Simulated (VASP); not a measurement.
**KCaF3 (strained database structure): a PBE single-point calculation in VASP**

INCAR

```
LCHARG = .FALSE.
ISIF = 2
EDIFF = 1E-7
LASPH = .TRUE.
GGA = PE
SIGMA = 0.02
IBRION = -1
NBANDS = 28
ENCUT = 520
PREC = Accurate
ISMEAR = -1
NELM = 120
LREAL = .FALSE.
NSW = 0
LWAVE = .FALSE.
```

KPOINTS

```
KPOINTS created by Atomic Simulation Environment
0
Gamma
6 6 6
0 0 0
```

KPOINTS_OPT

```
special points
4
Reciprocal
0.0000000000 0.0000000000 0.0000000000 1
0.0000000000 0.5000000000 0.0000000000 1
0.5000000000 0.5000000000 0.0000000000 1
0.5000000000 0.5000000000 0.5000000000 1
```

POSCAR

```
K  Ca F
 1.0000000000000000
     4.6085632425999998    0.0000000000000000    0.0000000000000000
     0.0000000000000000    4.6085632425999998    0.0000000000000000
     0.0000000000000000    0.0000000000000000    4.6085632425999998
 K   Ca  F
   1   1   3
Cartesian
  2.3042816212999999  2.3042816212999999  2.3042816212999999
  0.0000000000000000  0.0000000000000000  0.0000000000000000
  0.0000000000000000  2.3042816212999999  0.0000000000000000
  0.0000000000000000  0.0000000000000000  2.3042816212999999
  2.3042816212999999  0.0000000000000000  0.0000000000000000
```

VASP ran with the recommended PBE PAW datasets (40 valence electrons in the cell).

Command

```
mpirun -np 1 vasp_std
```

From OUTCAR

```
k-points           NKPTS =     20   k-points in BZ     NKDIM =     20   number of bands    NBANDS=     28

   NELECT =      40.0000    total number of electrons

   dimension x,y,z NGX =    36 NGY =   36 NGZ =   36
   dimension x,y,z NGXF=    72 NGYF=   72 NGZF=   72

  energy-cutoff  :      520.00
  volume of cell :       97.88
      direct lattice vectors                 reciprocal lattice vectors
     4.608563243  0.000000000  0.000000000     0.216987366  0.000000000  0.000000000
     0.000000000  4.608563243  0.000000000     0.000000000  0.216987366  0.000000000
     0.000000000  0.000000000  4.608563243     0.000000000  0.000000000  0.216987366

 k-points in reciprocal lattice and weights: KPOINTS created by Atomic Simulation Env
   0.00000000  0.00000000  0.00000000       0.005
   0.16666667  0.00000000  0.00000000       0.028
   0.33333333  0.00000000  0.00000000       0.028
   0.50000000  0.00000000  0.00000000       0.014
   0.16666667  0.16666667  0.00000000       0.056
   0.33333333  0.16666667  0.00000000       0.111
   0.50000000  0.16666667  0.00000000       0.056
   0.33333333  0.33333333  0.00000000       0.056
   ...

 E-fermi :  -2.2480

 k-point     1 :       0.0000    0.0000    0.0000
  band No.  band energies     occupation
      1     -38.8370      2.00000
      2     -29.8053      2.00000
      3     -21.9511      2.00000
      4     -21.8464      2.00000
      5     -21.8464      2.00000
      6     -19.9200      2.00000
      7     -19.9200      2.00000
      8     -19.9200      2.00000
      9     -13.2559      2.00000
     10     -13.2559      2.00000
     11     -13.2559      2.00000
     12      -3.7083      2.00000
     13      -3.7083      2.00000
     14      -3.7083      2.00000
     15      -3.1678      2.00000
     16      -3.1678      2.00000
     17      -3.1678      2.00000
     18      -3.0354      2.00000
     19      -3.0354      2.00000
     20      -3.0354      2.00000
     21       2.9308      0.00000
     22       5.7416      0.00000
     23       5.7416      0.00000
     24       5.7416      0.00000
     25       6.0147      0.00000
     26       6.0147      0.00000
     27       7.7006      0.00000
     28       7.7006      0.00000

 k-point     2 :       0.1667    0.0000    0.0000
  band No.  band energies     occupation
      1     -38.8363      2.00000
      2     -29.8047      2.00000
      3     -22.0186      2.00000
      4     -21.9011      2.00000
      5     -21.8463      2.00000
      6     -19.9193      2.00000
      7     -19.9193      2.00000
      8     -19.7532      2.00000
      9     -13.2603      2.00000
     10     -13.2546      2.00000
     11     -13.2546      2.00000
     12      -3.8005      2.00000
     13      -3.6913      2.00000
     14      -3.6913      2.00000
     15      -3.2151      2.00000
     16      -3.2049      2.00000
     17      -3.2049      2.00000
     18      -3.1933      2.00000
     19      -3.0557      2.00000
     20      -3.0557      2.00000
     21       3.2570      0.00000
     22       5.8052      0.00000
     23       5.8783      0.00000
     24       5.8783      0.00000
     25       6.1138      0.00000
     26       6.1791      0.00000
     27       7.6543      0.00000
     28       7.9271      0.00000

 k-point     3 :       0.3333    0.0000    0.0000
  band No.  band energies     occupation
      1     -38.8348      2.00000
      2     -29.8037      2.00000
      3     -22.2035      2.00000
      4     -21.9174      2.00000
      5     -21.8455      2.00000
      6     -19.9178      2.00000
      7     -19.9178      2.00000
      8     -19.4587      2.00000
      9     -13.2689      2.00000
     10     -13.2520      2.00000
     11     -13.2520      2.00000
     12      -4.0466      2.00000
     13      -3.6431      2.00000
     14      -3.6431      2.00000
     15      -3.4786      2.00000
     16      -3.3054      2.00000
     17      -3.3054      2.00000
     18      -3.2434      2.00000
     19      -3.0825      2.00000
     20      -3.0825      2.00000
     21       4.0898      0.00000
     22       5.9480      0.00000
     23       6.0223      0.00000
     24       6.1818      0.00000
     25       6.1818      0.00000
     26       6.5759      0.00000
     27       7.5027      0.00000
     28       8.2256      0.00000

 k-point     4 :       0.5000    0.0000    0.0000
  band No.  band energies     occupation
      1     -38.8341      2.00000
      2     -29.8032      2.00000
      3     -22.2882      2.00000
      4     -21.9201      2.00000
      5     -21.8457      2.00000
      6     -19.9171      2.00000
      7     -19.9171      2.00000
      8     -19.3242      2.00000
      9     -13.2732      2.00000
     10     -13.2506      2.00000
     11     -13.2506      2.00000
     12      -4.1976      2.00000
     13      -3.6024      2.00000
     14      -3.6024      2.00000
     15      -3.5689      2.00000
     16      -3.3753      2.00000
     17      -3.3753      2.00000
     18      -3.2680      2.00000
     19      -3.0922      2.00000
     20      -3.0922      2.00000
     21       4.9383      0.00000
     22       5.4314      0.00000
     23       6.0297      0.00000
     24       6.3585      0.00000
     25       6.3585      0.00000
     26       6.8752      0.00000
     27       7.3309      0.00000
     28       8.0454      0.00000

 k-point     5 :       0.1667    0.1667    0.0000
  band No.  band energies     occupation
      1     -38.8355      2.00000
      2     -29.8042      2.00000
      3     -22.0374      2.00000
      4     -21.9784      2.00000
      5     -21.8709      2.00000
      6     -19.9186      2.00000
      7     -19.7551      2.00000
      8     -19.7501      2.00000
      9     -13.2624      2.00000
     10     -13.2573      2.00000
     11     -13.2532      2.00000
     12      -3.8447      2.00000
     13      -3.7316      2.00000
     14      -3.6739      2.00000
     15      -3.3901      2.00000
     16      -3.2324      2.00000
     17      -3.2294      2.00000
     18      -3.1780      2.00000
     19      -3.0964      2.00000
     20      -3.0856      2.00000
     21       3.5617      0.00000
     22       5.8607      0.00000
     23       5.9960      0.00000
     24       5.9961      0.00000
     25       6.2789      0.00000
     26       6.2908      0.00000
     27       7.7449      0.00000
     28       8.0207      0.00000

 k-point     6 :       0.3333    0.1667    0.0000
  band No.  band energies     occupation
      1     -38.8341      2.00000
      2     -29.8032      2.00000
      3     -22.2038      2.00000
      4     -22.0086      2.00000
      5     -21.8742      2.00000
      6     -19.9171      2.00000
      7     -19.7514      2.00000
      8     -19.4583      2.00000
      9     -13.2707      2.00000
     10     -13.2584      2.00000
     11     -13.2504      2.00000
     12      -4.0610      2.00000
     13      -3.7478      2.00000
     14      -3.6307      2.00000
     15      -3.6242      2.00000
     16      -3.3420      2.00000
     17      -3.3181      2.00000
     18      -3.1979      2.00000
     19      -3.1282      2.00000
     20      -3.0790      2.00000
     21       4.3469      0.00000
     22       5.9943      0.00000
     23       6.1509      0.00000
     24       6.2197      0.00000
     25       6.3152      0.00000
     26       6.7053      0.00000
     27       7.6201      0.00000
     28       8.0577      0.00000

 k-point     7 :       0.5000    0.1667    0.0000
  band No.  band energies     occupation
      1     -38.8334      2.00000
      2     -29.8027      2.00000
      3     -22.2881      2.00000
      4     -22.0104      2.00000
      5     -21.8745      2.00000
      6     -19.9164      2.00000
      7     -19.7508      2.00000
      8     -19.3238      2.00000
      9     -13.2753      2.00000
     10     -13.2585      2.00000
     11     -13.2490      2.00000
     12      -4.2092      2.00000
     13      -3.7612      2.00000
     14      -3.7023      2.00000
     15      -3.5805      2.00000
     16      -3.3863      2.00000
     17      -3.3857      2.00000
     18      -3.2006      2.00000
     19      -3.1428      2.00000
     20      -3.0802      2.00000
     21       5.1532      0.00000
     22       5.6206      0.00000
     23       6.0787      0.00000
     24       6.3138      0.00000
     25       6.4136      0.00000
     26       7.1024      0.00000
     27       7.3721      0.00000
     28       8.0210      0.00000

 ...

  Total       -2.0462937     -2.0462937     -2.0462937     -0.0000000      0.0000000     -0.0000000
  in kB      -33.4951473    -33.4951473    -33.4951473     -0.0000000      0.0000000     -0.0000000
  external PRESSURE =     -33.4951473 kB  Pullay stress =       0.0000000 kB

 POSITION                                       TOTAL-FORCE (eV/Angst)
 -----------------------------------------------------------------------------------
      2.30428      2.30428      2.30428         0.000000      0.000000      0.000000
      0.00000      0.00000      0.00000         0.000000      0.000000      0.000000
      0.00000      2.30428      0.00000         0.000000      0.000000      0.000000
      0.00000      0.00000      2.30428         0.000000      0.000000      0.000000
      2.30428      0.00000      0.00000         0.000000      0.000000      0.000000
 -----------------------------------------------------------------------------------
    total drift:                                0.000000      0.000000     -0.000000

  FREE ENERGIE OF THE ION-ELECTRON SYSTEM (eV)
  ---------------------------------------------------
  free  energy   TOTEN  =       -25.5231634109 eV

  energy  without entropy=      -25.5231634109  energy(sigma->0) =      -25.52316341
```

```json
{"gap between bands v and c": "5.77 eV", "least direct gap": "5.97 eV", "pressure": "-3.3 GPa"}
```

Band v is the last that the valence electrons fill when counted band by band, and c is the next.

The run took about 54 s on one core of a shared host (Intel Xeon Platinum 8488C) and held 0.24 GiB at most.
